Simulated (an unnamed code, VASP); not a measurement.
# Cross-check of FeSb2 between VASP and the unnamed code

Wanted: the spread between two codes on one cell, functional and k mesh.

Program: the unnamed code. Level of theory: plane waves, with VASP 6.6.1 beside it; relaxation of the atoms at PBEsol and band structure at PBEsol. Results are calculated unless marked as measured.

### Step 1. Set-up

It takes space group Pnnm (No. 58, orthorhombic). The conventional cell has a = 5.823 Å, b = 6.523 Å, c = 3.194 Å, α = 90.00°, β = 90.00°, γ = 90.00°. Nearest to Fe lie 6 Sb at 2.57 to 2.59 Å. Sb has 3 Fe at 2.57 to 2.59 Å nearest. Farther neighbours are not listed.

### Step 2. VASP: relaxation of the atoms, PBEsol

A relaxation sums small force errors into a geometry.

Lines of VASP's logs that name or quote its potential files are left out.

Contents of INCAR:

```
SYSTEM = FeSb2
PREC = Accurate
ENCUT = 400
EDIFF = 1E-06
NELM = 100
ISMEAR = 0
SIGMA = 0.02
LREAL = .FALSE.
ALGO = Normal
GGA = PS
NBANDS = 32
ISPIN = 2
MAGMOM = 4 4 0 0 0 0
LASPH = .TRUE.
LMAXMIX = 4
LORBIT = 11
LWAVE = .FALSE.
LCHARG = .FALSE.
KPAR = 4
IBRION = 2
NSW = 40
ISIF = 2
EDIFFG = -0.005
```

Contents of POSCAR:

```
FeSb2
1.0
    5.8230000000      0.0000000000      0.0000000000
    0.0000000000      6.5230000000      0.0000000000
    0.0000000000      0.0000000000      3.1940000000
Fe Sb
2 4
Direct
    0.0000000000      0.0000000000      0.0000000000
    0.5000000000      0.5000000000      0.5000000000
    0.1882000000      0.6437000000      0.0000000000
    0.8118000000      0.3563000000      0.0000000000
    0.6882000000      0.8563000000      0.5000000000
    0.3118000000      0.1437000000      0.5000000000
```

Contents of KPOINTS:

```
Automatic mesh
0
Gamma
4 4 6
0 0 0
```

PAW data sets: Fe and Sb (PBE family, release 64).

Command:

```
$ mpirun -np 4 vasp_std
```

Numbers of over 12 decimals in the logs are rounded to 6 here.

The program printed:

```text
[banner, memory and clock lines left out]
running    4 mpi-ranks, on    1 nodes
 distrk:  each k-point on    1 cores,    4 groups
 distr:  one band on    1 cores,    1 groups

 POSCAR found type information on POSCAR FeSb
 POSCAR found :  2 types and       6 ions
|                                                                             |
|               ----> ADVICE to this user running VASP <----                  |
|                                                                             |
|     You enforced a specific xc type in the INCAR file but a different       |
|     [... a line on the potential file left out ...]
|     I HOPE YOU KNOW WHAT YOU ARE DOING!                                     |
|                                                                             |

 LDA part: xc-table for (Slater+PW92), standard interpolation
 POSCAR, INCAR and KPOINTS ok, starting setup
 FFT: planning ... GRIDC
 FFT: planning ... GRID_SOFT
 FFT: planning ... GRID
 WAVECAR not read
 entering main loop
       N       E                     dE             d eps       ncg     rms          rms(c)
DAV:   1     0.197040789561E+03    0.19704E+03   -0.11311E+04  4608   0.832E+02
DAV:   2    -0.238650481464E+02   -0.22091E+03   -0.20732E+03  4856   0.220E+02
DAV:   3    -0.375487590654E+02   -0.13684E+02   -0.12998E+02  5856   0.631E+01
DAV:   4    -0.379289623968E+02   -0.38020E+00   -0.37816E+00  5272   0.112E+01
DAV:   5    -0.379417605428E+02   -0.12798E-01   -0.12796E-01  6328   0.228E+00    0.197E+01
DAV:   6    -0.522363013138E+02   -0.14295E+02   -0.40395E+01  5688   0.986E+01    0.441E+01
DAV:   7    -0.363296757220E+02    0.15907E+02   -0.27090E+01  5776   0.824E+01    0.701E+00
DAV:   8    -0.365840087957E+02   -0.25433E+00   -0.30160E+00  6640   0.102E+01    0.383E+00
DAV:   9    -0.365472068694E+02    0.36802E-01   -0.32607E-01  5776   0.595E+00    0.183E+00
DAV:  10    -0.365434940826E+02    0.37128E-02   -0.20515E-02  6208   0.103E+00    0.958E-01
DAV:  11    -0.365439208335E+02   -0.42675E-03   -0.95614E-03  6888   0.109E+00    0.734E-01
DAV:  12    -0.365444617310E+02   -0.54090E-03   -0.34062E-03  6992   0.622E-01    0.680E-01
DAV:  13    -0.365393573869E+02    0.51043E-02   -0.15236E-02  6928   0.150E+00    0.316E-01
DAV:  14    -0.365418505539E+02   -0.24932E-02   -0.61621E-03  6848   0.695E-01    0.213E-01
DAV:  15    -0.365416726214E+02    0.17793E-03   -0.26685E-03  6888   0.575E-01    0.126E-01
DAV:  16    -0.365418682225E+02   -0.19560E-03   -0.31950E-04  6824   0.132E-01    0.661E-02
DAV:  17    -0.365418940208E+02   -0.25798E-04   -0.30841E-05  6608   0.547E-02    0.324E-02
DAV:  18    -0.365419051739E+02   -0.11153E-04   -0.24500E-05  6904   0.550E-02    0.181E-02
DAV:  19    -0.365419085776E+02   -0.34037E-05   -0.90888E-06  5864   0.310E-02    0.106E-02
DAV:  20    -0.365419100459E+02   -0.14683E-05   -0.44723E-06  3840   0.214E-02    0.545E-03
DAV:  21    -0.365419105345E+02   -0.48861E-06   -0.16659E-06  3048   0.120E-02
   1 F= -.36541911E+02 E0= -.36540462E+02  d E =-.365419E+02  mag=     1.3605
[...]
2 F= -.36575488E+02 E0= -.36574326E+02  d E =-.335779E-01  mag=     1.3316
[...]
3 F= -.36589281E+02 E0= -.36588485E+02  d E =-.473703E-01  mag=     1.3324
[...]
4 F= -.36589431E+02 E0= -.36588657E+02  d E =-.475203E-01  mag=     1.3328
[...]
5 F= -.36589415E+02 E0= -.36588635E+02  d E =-.475043E-01  mag=     1.3327
[...]
6 F= -.36589450E+02 E0= -.36588675E+02  d E =-.353972E-04  mag=     1.3326
[...]
7 F= -.36589462E+02 E0= -.36588692E+02  d E =-.468158E-04  mag=     1.3325
 curvature:  -1.17 expect dE=-0.218E-04 dE for cont linesearch -0.260E-08
 trial: gam= 0.04373 g(F)=  0.187E-04 g(S)=  0.000E+00 ort = 0.289E-06 (trialstep = 0.146E+01)
 search vector abs. value=  0.188E-04
 bond charge predicted
       N       E                     dE             d eps       ncg     rms          rms(c)
DAV:   1    -0.365894773970E+02   -0.14952E-04   -0.43240E-04  4680   0.923E-02    0.763E-03
DAV:   2    -0.365894821220E+02   -0.47250E-05   -0.33575E-05  6304   0.585E-02    0.176E-02
DAV:   3    -0.365894794127E+02    0.27093E-05   -0.51370E-06  4728   0.340E-02    0.281E-03
DAV:   4    -0.365894794383E+02   -0.25552E-07   -0.42911E-07  2456   0.400E-03
   8 F= -.36589479E+02 E0= -.36588714E+02  d E =-.177423E-04  mag=     1.3326
 trial-energy change:   -0.000018  1 .order   -0.000018   -0.000027   -0.000009
 step:   2.1270(harm=  2.1270)  dis= 0.00098  next Energy=   -36.589482 (dE=-0.199E-04)
 reached required accuracy - stopping structural energy minimisation
```

OUTCAR, selected parts (step 2):

```text
ion  position               nearest neighbor table
   1  0.000  0.000  0.000-   3 2.57   4 2.57   5 2.59   6 2.59   5 2.59   6 2.59
   2  0.500  0.500  0.500-   5 2.57   6 2.57   3 2.59   4 2.59   3 2.59   4 2.59
   3  0.188  0.644  0.000-   1 2.57   2 2.59   2 2.59   4 2.88   5 3.60   5 3.60   5 3.60   5 3.60
                             6 3.70   6 3.70   6 3.70   6 3.70
   4  0.812  0.356  0.000-   1 2.57   2 2.59   2 2.59   3 2.88   6 3.60   6 3.60   6 3.60   6 3.60
                             5 3.70   5 3.70   5 3.70   5 3.70
   5  0.688  0.856  0.500-   2 2.57   1 2.59   1 2.59   6 2.88   3 3.60   3 3.60   3 3.60   3 3.60
                             4 3.70   4 3.70   4 3.70   4 3.70
   6  0.312  0.144  0.500-   2 2.57   1 2.59   1 2.59   5 2.88   4 3.60   4 3.60   4 3.60   4 3.60
                             3 3.70   3 3.70   3 3.70   3 3.70

  LATTYP: Found a simple orthorhombic cell.
 ALAT       =     3.1940000000
 B/A-ratio  =     1.8231058234
 C/A-ratio  =     2.0422667502

 Subroutine GETGRP returns: Found  8 space group operations
 (whereof  4 operations were pure point group operations)

The static configuration has the point symmetry C_2h.
 The point group associated with its full space group is D_2h.

 Found     36 irreducible k-points:

   k-points           NKPTS =     36   k-points in BZ     NKDIM =     36   number of bands    NBANDS=     32

   dimension x,y,z NGX =    40 NGY =   48 NGZ =   24
   dimension x,y,z NGXF=    80 NGYF=   96 NGZF=   48

   ENCUT  =  400.0 eV  29.40 Ry    5.42 a.u.   9.50 10.64  5.21*2*pi/ulx,y,z

   NELECT =      36.0000    total number of electrons

 k-points in reciprocal lattice and weights: Automatic mesh
   0.00000000  0.00000000  0.00000000       0.010
   0.25000000  0.00000000  0.00000000       0.021
   0.50000000  0.00000000  0.00000000       0.010
   0.00000000  0.25000000  0.00000000       0.021
   0.25000000  0.25000000  0.00000000       0.042
   0.50000000  0.25000000  0.00000000       0.021
   0.00000000  0.50000000  0.00000000       0.010
   0.25000000  0.50000000  0.00000000       0.021
   0.50000000  0.50000000  0.00000000       0.010
[...]
0.25000000  0.50000000  0.50000000       0.021
   0.50000000  0.50000000  0.50000000       0.010

 average (electrostatic) potential at core
       1 -40.2905       2 -40.2905       3 -83.9274       4 -83.9274       5 -83.9274
       6 -83.9274

 E-fermi :   8.2270

 spin component 1
 k-point     1 :       0.0000    0.0000    0.0000
  band No.  band energies     occupation
    ...
     14       6.8973      1.00000
     15       7.3128      1.00000
     16       7.4717      1.00000
     17       7.6184      1.00000
     18       7.6286      1.00000
     19       8.9223      0.00000
     20      10.3536      0.00000
     21      11.9829      0.00000
     22      12.1509      0.00000
     23      12.5017      0.00000
    ...

 k-point     2 :       0.2500    0.0000    0.0000
  band No.  band energies     occupation
    ...
     14       6.9558      1.00000
     15       7.4205      1.00000
     16       7.5904      1.00000
     17       7.6090      1.00000
     18       7.8466      1.00000
     19       9.3990      0.00000
     20      10.7947      0.00000
     21      10.9912      0.00000
     22      11.8919      0.00000
     23      12.1760      0.00000
    ...

 k-point     3 :       0.5000    0.0000    0.0000
  band No.  band energies     occupation
    ...
     14       6.8671      1.00000
     15       7.5459      1.00000
     16       7.5459      1.00000
     17       7.5791      1.00000
     18       7.5791      1.00000
     19      10.7132      0.00000
     20      10.7132      0.00000
     21      11.5383      0.00000
     22      11.5383      0.00000
     23      11.9407      0.00000
    ...

 k-point     4 :       0.0000    0.2500    0.0000
  band No.  band energies     occupation
    ...
     14       6.9056      1.00000
     15       7.4773      1.00000
     16       7.5912      1.00000
     17       7.5938      1.00000
     18       7.6563      1.00000
     19       9.1397      0.00000
     20      10.0981      0.00000
     21      10.6652      0.00000
     22      11.6701      0.00000
     23      12.0595      0.00000
    ...

 k-point     5 :       0.2500    0.2500    0.0000
  band No.  band energies     occupation
    ...
     14       6.8827      1.00000
     15       7.3056      1.00000
     16       7.5703      1.00000
     17       7.6066      1.00000
     18       7.6236      1.00000
     19       9.8639      0.00000
     20      10.3279      0.00000
     21      10.4828      0.00000
     22      11.0607      0.00000
     23      12.1603      0.00000
    ...

 k-point     6 :       0.5000    0.2500    0.0000
  band No.  band energies     occupation
    ...
     14       6.8483      1.00000
     15       7.2881      1.00000
     16       7.2881      1.00000
     17       7.6020      1.00000
     18       7.6020      1.00000
     19       9.7001      0.00000
     20       9.7001      0.00000
     21      11.4129      0.00000
     22      11.4129      0.00000
     23      12.1148      0.00000
    ...

  Total       -3.2004256     -3.9276006     -1.0243121      0.0000000      0.0000000      0.0000000
  in kB      -42.2658134    -51.8691125    -13.5273832      0.0000000      0.0000000      0.0000000
  external PRESSURE =     -35.8874363 kB  Pullay stress =       0.0000000 kB

  energy-cutoff  :      400.00
  volume of cell :      121.32
      direct lattice vectors                 reciprocal lattice vectors
     5.823000000  0.000000000  0.000000000     0.171732784  0.000000000  0.000000000
     0.000000000  6.523000000  0.000000000     0.000000000  0.153303695  0.000000000
     0.000000000  0.000000000  3.194000000     0.000000000  0.000000000  0.313087038

 POSITION                                       TOTAL-FORCE (eV/Angst)
 -----------------------------------------------------------------------------------
      0.00000      6.52300      0.00000         0.000000      0.000000      0.000000
      2.91150      3.26150      1.59700         0.000000      0.000000      0.000000
      1.14353      4.21158      0.00000         0.002968      0.000822      0.000000
      4.67947      2.31142      0.00000        -0.002968     -0.000822     -0.000000
      4.05503      5.57292      1.59700         0.002968     -0.000822      0.000000
      1.76797      0.95008      1.59700        -0.002968      0.000822     -0.000000
 -----------------------------------------------------------------------------------
    total drift:                               -0.000000      0.000000     -0.000000

  FREE ENERGIE OF THE ION-ELECTRON SYSTEM (eV)
  ---------------------------------------------------
  free  energy   TOTEN  =       -36.5894794383 eV

  energy  without entropy=      -36.5879493876  energy(sigma->0) =      -36.58871441

 reached required accuracy - stopping structural energy minimisation

 total charge
# of ion       s       p       d       tot
------------------------------------------
    1        0.389   0.474   6.459   7.323
    2        0.389   0.474   6.459   7.323
    3        1.156   1.220   0.062   2.439
    4        1.156   1.220   0.062   2.439
    5        1.156   1.220   0.062   2.439
    6        1.156   1.220   0.062   2.439
--------------------------------------------------
tot          5.404   5.828  13.167  24.400

 magnetization (x)
# of ion       s       p       d       tot
------------------------------------------
    1        0.005  -0.001   0.800   0.805
    2        0.005  -0.001   0.800   0.805
    3       -0.003  -0.032  -0.002  -0.037
    4       -0.003  -0.032  -0.002  -0.037
    5       -0.003  -0.032  -0.002  -0.037
    6       -0.003  -0.032  -0.002  -0.037
--------------------------------------------------
tot         -0.002  -0.128   1.592   1.462

[... 6 further parts left out ...]
```

CONTCAR:

```
FeSb2
   1.00000000000000
     5.8230000000000004    0.0000000000000000    0.0000000000000000
     0.0000000000000000    6.5229999999999997    0.0000000000000000
     0.0000000000000000    0.0000000000000000    3.1940000000000000
  Fe              Sb
     2     4
Direct
     0.0000000000000000    1.0000000000000000    0.0000000000000000
     0.5000000000000000    0.5000000000000000    0.5000000000000000
     0.1963816060435859    0.6456513030374171    0.0000000000000000
     0.8036183939564141    0.3543486969625828    0.0000000000000000
     0.6963816060435859    0.8543486969625829    0.5000000000000000
     0.3036183939564141    0.1456513030374171    0.5000000000000000
```

The magnetic state follows from one typed start and may not be the lowest. The run keeps the 8 symmetry operations of its start, so it cannot find a distortion of lower symmetry.

[end of part 1 of 3]

[Lines on the potential files, build, host, timing and source positions are cut from VASP's logs without a mark.]

[Logs are printed without paths, hosts, clocks, repeated set-up lines and the standing remarks that a program may print on its own settings, such as how far it seeks lower states.]

[Hosts, paths, dates, database ids (printed as entryN), source tags and the programs' standing remarks are cut or masked in the printed files.]
